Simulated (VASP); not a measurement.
# BaF2 (a cell with a defect) in VASP: electric field gradients with PBE0

Aim: the electric field gradients of BaF2 (a cell with a defect) with PBE0.

All numbers are computed with VASP 6.6.1; they aren't measurements. Logs are shortened: lines on timing, memory, paths and dates and some standing lists are left out, and cuts for length are marked.

### Step 1. The cell of the first run

The cell holds a defect, 24 atoms: a = 8.833 Å, b = 8.833 Å, c = 8.833 Å, α = 60.00°, β = 60.00°, γ = 60.00°.

### Step 2. Electric field gradients, PBE0, collinear spin

Input file POSCAR:

```
BaF2
1.0
    0.0000000000      6.2459912700      6.2459912700
    6.2459912700      0.0000000000      6.2459912700
    6.2459912700      6.2459912700      0.0000000000
Ba F
8 16
Direct
    0.0039752640      0.0039752640      0.0011297930
    0.0039752640      0.0039752640      0.4909196800
   -0.0024315880      0.5024315880      0.0000000000
   -0.0278291460      0.5278291460      0.5000000000
    0.5024315880     -0.0024315880      0.0000000000
    0.5278291460     -0.0278291460      0.5000000000
    0.4960247360      0.4960247360     -0.0011297930
    0.4960247360      0.4960247360      0.5090803200
    0.1279998660      0.1279998660      0.1220001340
    0.3287047230      0.3287047230      0.4212952770
    0.1712952770      0.1712952770      0.5787047230
    0.3720001340      0.3720001340      0.8779998660
    0.1235296440      0.6275408030      0.1301395620
    0.3764703560      0.8724591970      0.3812100090
    0.1235296440      0.6275408030      0.6187899910
    0.3764703560      0.8724591970      0.8698604380
    0.6275408030      0.1235296440      0.1301395620
    0.8724591970      0.3764703560      0.3812100090
    0.6275408030      0.1235296440      0.6187899910
    0.8724591970      0.3764703560      0.8698604380
    0.6130520500      0.6130520500      0.1369479500
    0.8845603990      0.8845603990      0.3654396010
    0.6154396010      0.6154396010      0.6345603990
    0.8869479500      0.8869479500      0.8630520500
```

Input file INCAR.step1:

```
PREC     = Accurate       # precision mode
ENCUT    = 520            # plane-wave cutoff, eV
ISMEAR   = -1             # smearing method
SIGMA    = 0.01           # smearing width, eV
LREAL    = Auto         
LASPH    = True           # aspherical terms in the spheres
NELM     = 150            # most SCF steps
ALGO     = Normal         # electronic algorithm
ISIF     = 2              # what is computed and relaxed
LWAVE    = True           # write WAVECAR
LCHARG   = False          # write CHGCAR
ISPIN    = 2              # spin polarisation
MAGMOM   = 0 0 0 0 0 0 0 0 0 0.53 0.53 0 0 0 0 0 0 0 0 0 0 0 0 0 # initial moments
LORBIT   = 11             # projections on sites
NUPDOWN  = 1.0            # fixed moment
GGA      = PE             # functional
EDIFF    = 1E-5           # SCF threshold, eV
NELECT   = 191.0        
NBANDS   = 118            # bands
LUSENCCL = False
```

Input file INCAR.step2:

```
PREC     = Accurate       # precision mode
ENCUT    = 520            # plane-wave cutoff, eV
EDIFF    = 1E-8           # SCF threshold, eV
ISMEAR   = -1             # smearing method
SIGMA    = 0.01           # smearing width, eV
LREAL    = Auto         
LASPH    = True           # aspherical terms in the spheres
NELM     = 150            # most SCF steps
ALGO     = Normal         # electronic algorithm
ISIF     = 2              # what is computed and relaxed
LWAVE    = False          # write WAVECAR
LCHARG   = False          # write CHGCAR
ISPIN    = 2              # spin polarisation
MAGMOM   = 0 0 0 0 0 0 0 0 0 0.53 0.53 0 0 0 0 0 0 0 0 0 0 0 0 0 # initial moments
LORBIT   = 11             # projections on sites
NUPDOWN  = 1.0            # fixed moment
GGA      = PE             # functional
LHFCALC  = True           # exact exchange
AEXX     = 0.25           # exact-exchange fraction
PRECFOCK = Fast         
LEFG     = True         
ISTART   = 1            
NELECT   = 191.0        
NBANDS   = 118            # bands
LUSENCCL = False
```

Input file KPOINTS:

```
regular mesh
0
Gamma
  1 1 1
```

Potentials or basis: VASP PAW PBE potentials, release 64 (Ba_sv, F).

On the command line:

```bash
cat potpaw_PBE.64/Ba_sv/POTCAR potpaw_PBE.64/F/POTCAR > POTCAR
cp INCAR.step1 INCAR
mpirun -np 1 vasp_std > vasp.out
cp INCAR.step2 INCAR
mpirun -np 1 vasp_std > vasp.out
```

OUTCAR:

```text
PREC = Accurate
   ENCUT = 520
   EDIFF = 1E-8
   ISMEAR = -1
   LREAL = Auto
   LASPH = True
   NELM = 150
   ISIF = 2
   ISPIN = 2
   LORBIT = 11
   NUPDOWN = 1.0
   GGA = PE
   LHFCALC = True
   AEXX = 0.25
   PRECFOCK = Fast
   ISTART = 1
   NELECT = 191.0

 ion  position               nearest neighbor table
   1  0.004  0.004  0.001-  22 2.63   9 2.66  24 2.69  16 2.69  20 2.69  17 2.72  13 2.72  11 3.07
                             4 4.31   6 4.31   2 4.33   5 4.37   3 4.37   7 4.42   7 4.42   5 4.46
   2  0.004  0.004  0.491-  22 2.63   9 2.66  24 2.69  14 2.69  18 2.69  15 2.72  19 2.72  11 3.07
                             4 4.31   6 4.31   1 4.33   5 4.37   3 4.37   8 4.42   8 4.42   5 4.46
   3  0.998  0.502  0.000-   9 2.70  12 2.70  13 2.75  15 2.75  18 2.75  20 2.75  21 2.78  24 2.78
                             1 4.37   7 4.37   2 4.37   8 4.37   5 4.37   4 4.42   4 4.42   5 4.46
   4  0.972  0.528  0.500-  22 2.58  23 2.58  10 2.64  11 2.64  15 2.68  18 2.68  13 2.68  20 2.68
                             6 3.92   1 4.31   7 4.31   2 4.31   8 4.31   3 4.42   3 4.42   8 4.53
   5  0.502  0.998  0.000-   9 2.70  12 2.70  14 2.75  16 2.75  17 2.75  19 2.75  21 2.78  24 2.78
                             1 4.37   7 4.37   2 4.37   8 4.37   3 4.37   6 4.42   6 4.42   3 4.46
   6  0.528  0.972  0.500-  22 2.58  23 2.58  10 2.64  11 2.64  14 2.68  19 2.68  17 2.68  16 2.68
                             4 3.92   1 4.31   7 4.31   2 4.31   8 4.31   5 4.42   5 4.42   8 4.53
   7  0.496  0.496  0.999-  23 2.63  12 2.66  21 2.69  13 2.69  17 2.69  16 2.72  20 2.72  10 3.07
                             4 4.31   6 4.31   8 4.33   3 4.37   5 4.37   1 4.42   1 4.42   5 4.46
   8  0.496  0.496  0.509-  23 2.63  12 2.66  21 2.69  15 2.69  19 2.69  18 2.72  14 2.72  10 3.07
                             4 4.31   6 4.31   7 4.33   3 4.37   5 4.37   2 4.42   2 4.42   5 4.46
   9  0.128  0.128  0.122-   1 2.66   2 2.66   3 2.70   5 2.70
  10  0.329  0.329  0.421-   4 2.64   6 2.64   8 3.07   7 3.07
  11  0.171  0.171  0.579-   4 2.64   6 2.64   2 3.07   1 3.07
  12  0.372  0.372  0.878-   7 2.66   8 2.66   3 2.70   5 2.70
  13  0.124  0.628  0.130-   4 2.68   7 2.69   1 2.72   3 2.75
  14  0.376  0.872  0.381-   6 2.68   2 2.69   8 2.72   5 2.75
[... 8 lines left out ...]
  23  0.615  0.615  0.635-   4 2.58   6 2.58   7 2.63   8 2.63
  24  0.887  0.887  0.863-   2 2.69   1 2.69   3 2.78   5 2.78

  LATTYP: Found a face centered cubic cell.
 ALAT       =    12.4919825400

  Lattice vectors:

 A1 = (   0.0000000000,   6.2459912700,   6.2459912700)
 A2 = (   6.2459912700,   0.0000000000,   6.2459912700)
 A3 = (   6.2459912700,   6.2459912700,   0.0000000000)

Analysis of symmetry for initial positions (statically):
=====================================================================
 Subroutine PRICEL returns:
 Original cell was already a primitive cell.

 Routine SETGRP: Setting up the symmetry group for a
 face centered cubic supercell.

 Subroutine GETGRP returns: Found  8 space group operations
 (whereof  2 operations were pure point group operations)
 out of a pool of 48 trial point group operations.

The static configuration has the point symmetry C_1h.
 The point group associated with its full space group is D_2h.

Analysis of symmetry for dynamics (positions and initial velocities):
=====================================================================
 Subroutine PRICEL returns:
 Original cell was already a primitive cell.

 Routine SETGRP: Setting up the symmetry group for a
 face centered cubic supercell.

 Subroutine GETGRP returns: Found  8 space group operations
 (whereof  2 operations were pure point group operations)
 out of a pool of 48 trial point group operations.

The dynamic configuration has the point symmetry C_1h.
 The point group associated with its full space group is D_2h.

Analysis of structural, dynamic, and magnetic symmetry:
=====================================================================
 Subroutine PRICEL returns:
 Original cell was already a primitive cell.

 Routine SETGRP: Setting up the symmetry group for a
 face centered cubic supercell.

 Subroutine GETGRP returns: Found  8 space group operations
 (whereof  2 operations were pure point group operations)
[... 187 lines left out ...]

 k-point     1 :       0.0000    0.0000    0.0000
  band No.  band energies     occupation
      1     -28.5892      1.00000
      2     -28.0585      1.00000
      3     -27.9536      1.00000
      4     -27.9344      1.00000
      5     -27.8567      1.00000
      6     -27.8469      1.00000
[... 99 lines left out ...]
    106       7.7978      0.00000
    107       7.8111      0.00000
 Fermi energy:        -3.6924019165

 spin component 2

 k-point     1 :       0.0000    0.0000    0.0000
  band No.  band energies     occupation
      1     -28.2430      1.00000
      2     -27.9518      1.00000
      3     -27.9462      1.00000
      4     -27.9331      1.00000
      5     -27.8585      1.00000
      6     -27.8455      1.00000
[... 99 lines left out ...]
    106       7.7990      0.00000
    107       7.8168      0.00000
 [bands above 107 left out]

------------------------ aborting loop because EDIFF is reached ----------------------------------------

  FORCE on cell =-STRESS in cart. coord.  units (eV):
  Direction    XX          YY          ZZ          XY          YZ          ZX
  --------------------------------------------------------------------------------------
  -------------------------------------------------------------------------------------
  Total       -1.8856923     -1.8856923     -5.1741018     -2.4159749     -0.0000000      0.0000000
  in kB       -6.1993664     -6.1993664    -17.0102789     -7.9427133     -0.0000000      0.0000000
  external PRESSURE =      -9.8030039 kB  Pullay stress =       0.0000000 kB

 VOLUME and BASIS-vectors are now :
 -----------------------------------------------------------------------------
  energy-cutoff  :      520.00
  volume of cell :      487.34
      direct lattice vectors                 reciprocal lattice vectors
     0.000000000  6.245991270  6.245991270    -0.080051345  0.080051345  0.080051345
     6.245991270  0.000000000  6.245991270     0.080051345 -0.080051345  0.080051345
     6.245991270  6.245991270  0.000000000     0.080051345  0.080051345 -0.080051345

 POSITION                                       TOTAL-FORCE (eV/Angst)
 -----------------------------------------------------------------------------------
      0.03189      0.03189      0.04966        -0.035883     -0.035883      0.023830
      3.09111      3.09111      0.04966         0.035883      0.035883      0.023830
      3.13818      6.23080      9.36899         0.015503     -0.015503      0.000000
      6.41981      9.19517      9.36899        -0.003151      0.003151      0.000000
      6.23080      3.13818      9.36899        -0.015503      0.015503      0.000000
      9.19517      6.41981      9.36899         0.003151     -0.003151      0.000000
[... 16 lines left out ...]
      7.80749      7.80749      7.68806         0.000000      0.000000     -0.037668
     10.93048     10.93048     11.07974         0.000000      0.000000     -0.015463
 -----------------------------------------------------------------------------------
    total drift:                               -0.000000      0.000000      0.000000

  FREE ENERGIE OF THE ION-ELECTRON SYSTEM (eV)
  ---------------------------------------------------
  free  energy   TOTEN  =      -166.8682637941 eV

  energy  without entropy=     -166.8682637941  energy(sigma->0) =     -166.86826379

 Electric field gradients (V/A^2)
---------------------------------------------------------------------
 ion       V_xx      V_yy      V_zz      V_xy      V_xz      V_yz
---------------------------------------------------------------------
   1      -0.205    -0.205     0.410    42.230   -48.136   -48.136
   2      -0.205    -0.205     0.409    42.231    48.135    48.135
   3       2.368     2.368    -4.736    -3.088    -0.001    -0.001
   4       0.215     0.215    -0.429    -2.584    -0.001    -0.001
   5       2.368     2.368    -4.736    -3.088    -0.001    -0.001
   6       0.215     0.215    -0.429    -2.584    -0.001    -0.001
[... 16 lines left out ...]
  23      -2.997    -2.997     5.994     5.652     0.002     0.002
  24      -4.994    -4.994     9.987    -1.298     0.004     0.004
---------------------------------------------------------------------

 Electric field gradients after diagonalization (V/A^2)
 (convention: |V_zz| > |V_xx| > |V_yy|)
----------------------------------------------------------------------
 ion       V_xx      V_yy      V_zz     asymmetry (V_yy - V_xx)/ V_zz
----------------------------------------------------------------------
   1     -49.966   -42.434    92.401       0.082
   2     -49.964   -42.435    92.400       0.081
   3      -4.736    -0.720     5.456       0.736
   4      -2.369    -0.429     2.798       0.693
   5      -4.736    -0.720     5.456       0.736
   6      -2.369    -0.429     2.798       0.693
[... 16 lines left out ...]
  23       5.994     2.655    -8.649       0.386
  24      -6.291    -3.696     9.987       0.260
----------------------------------------------------------------------

           NMR quadrupolar parameters

 Cq : quadrupolar parameter    Cq=e*Q*V_zz/h
 eta: asymmetry parameters     (V_yy - V_xx)/ V_zz
 Q  : nuclear electric quadrupole moment in mb (millibarn)
----------------------------------------------------------------------
 ion       Cq(MHz)       eta       Q (mb)
----------------------------------------------------------------------
   1       0.223       0.082       1.000
   2       0.223       0.081       1.000
   3       0.013       0.736       1.000
   4       0.007       0.693       1.000
   5       0.013       0.736       1.000
   6       0.007       0.693       1.000
[... 16 lines left out ...]
  23      -0.021       0.386       1.000
  24       0.024       0.260       1.000
----------------------------------------------------------------------

 total charge

# of ion       s       p       d       tot
------------------------------------------
    1        1.992   5.646   0.181   7.820
    2        1.992   5.646   0.181   7.820
    3        1.990   5.645   0.162   7.797
    4        1.996   5.659   0.212   7.868
    5        1.990   5.645   0.162   7.797
    6        1.996   5.659   0.212   7.868
[... 16 lines left out ...]
   23        1.744   4.406   0.000   6.150
   24        1.740   4.387   0.000   6.127
--------------------------------------------------
tot         43.829 115.153   1.474 160.456

 magnetization (x)

# of ion       s       p       d       tot
------------------------------------------
    1       -0.000   0.001   0.000   0.001
    2       -0.000   0.001   0.000   0.001
    3       -0.000  -0.000  -0.000  -0.000
    4       -0.000  -0.001  -0.003  -0.004
    5       -0.000  -0.000  -0.000  -0.000
    6       -0.000  -0.001  -0.003  -0.004
[... 16 lines left out ...]
   23        0.000   0.000   0.000   0.000
   24        0.000   0.001   0.000   0.001
--------------------------------------------------
tot          0.014   0.923  -0.005   0.931
```

Run time: 7.5 min. Hardware: 1 × NVIDIA H100 80GB with 1 thread of AMD EPYC 7R13 (Zen 3), shared host; peak memory 1.7 GiB.

What came out:

```yaml
Free_energy: -166.8683 eV
Largest_force: 0.063 eV/Å
Net_moment: 1.00 μB per cell
Site_moments: Ba +0.00, -0.00 (each value once); F +0.00, +0.47 (each value once) μB
Largest_electric_field_gradient_by_atom: Ba +92.4, +5.5, +2.8 (each value once); F +2.9, +276.6, -4.0, +10.0, -8.6 (each value once) V/Å²
Valence_electrons_inside_the_program's_atomic_spheres: Ba 7.82, 7.80, 7.87 (each value once); F 6.14, 5.99, 6.13, 6.15 (each value once)
```

Forces in eV/Å, atoms in the order of the input:
```
Ba  -0.036 -0.036  0.024
Ba   0.036  0.036  0.024
Ba   0.016 -0.016  0.000
Ba  -0.003  0.003  0.000
Ba  -0.016  0.016  0.000
Ba   0.003 -0.003  0.000
Ba   0.036  0.036 -0.024
Ba  -0.036 -0.036 -0.024
F    0.000  0.000  0.017
F    0.000  0.000  0.063
F    0.000  0.000 -0.063
F    0.000  0.000 -0.017
F   -0.005 -0.004 -0.006
F   -0.004 -0.005  0.006
F    0.004  0.005 -0.006
F    0.005  0.004  0.006
F   -0.004 -0.005 -0.006
F   -0.005 -0.004  0.006
F    0.005  0.004 -0.006
F    0.004  0.005  0.006
F    0.000  0.000  0.015
F    0.000  0.000  0.038
F    0.000  0.000 -0.038
F    0.000  0.000 -0.015
```

Electric field gradients, principal values (V/Å²):
```csv
atom,least,middle,greatest (by size)
1 Ba,-42.434,-49.966,92.401
2 Ba,-42.435,-49.964,92.400
3 Ba,-0.720,-4.736,5.456
4 Ba,-0.429,-2.369,2.798
5 Ba,-0.720,-4.736,5.456
6 Ba,-0.429,-2.369,2.798
7 Ba,-42.434,-49.966,92.401
8 Ba,-42.435,-49.964,92.400
9 F,-1.180,-1.753,2.933
10 F,-133.564,-143.027,276.591
11 F,-133.564,-143.027,276.591
12 F,-1.180,-1.753,2.933
13 F,0.722,3.301,-4.023
14 F,0.726,3.291,-4.017
15 F,0.726,3.291,-4.017
16 F,0.722,3.301,-4.023
17 F,0.722,3.301,-4.023
18 F,0.726,3.291,-4.017
19 F,0.726,3.291,-4.017
20 F,0.722,3.301,-4.023
21 F,-3.696,-6.291,9.987
22 F,2.655,5.994,-8.649
23 F,2.655,5.994,-8.649
24 F,-3.696,-6.291,9.987
```

Caveat: the k points lie up to 0.87 Å⁻¹ apart, too coarse for converged energies, forces and pressures; the cell carries a net charge on a neutralising background, which shifts energy and pressure; the cell is charged against a uniform background, so pressure and absolute levels hang on convention; without QUAD_EFG the Cq values of the log hold for a quadrupole moment of 1 mb, not for the nuclei; the PAW data sets were made with another functional, which shifts forces and pressure a little; the total moment is fixed, so each spin has its own Fermi level and the state may be an excited one.
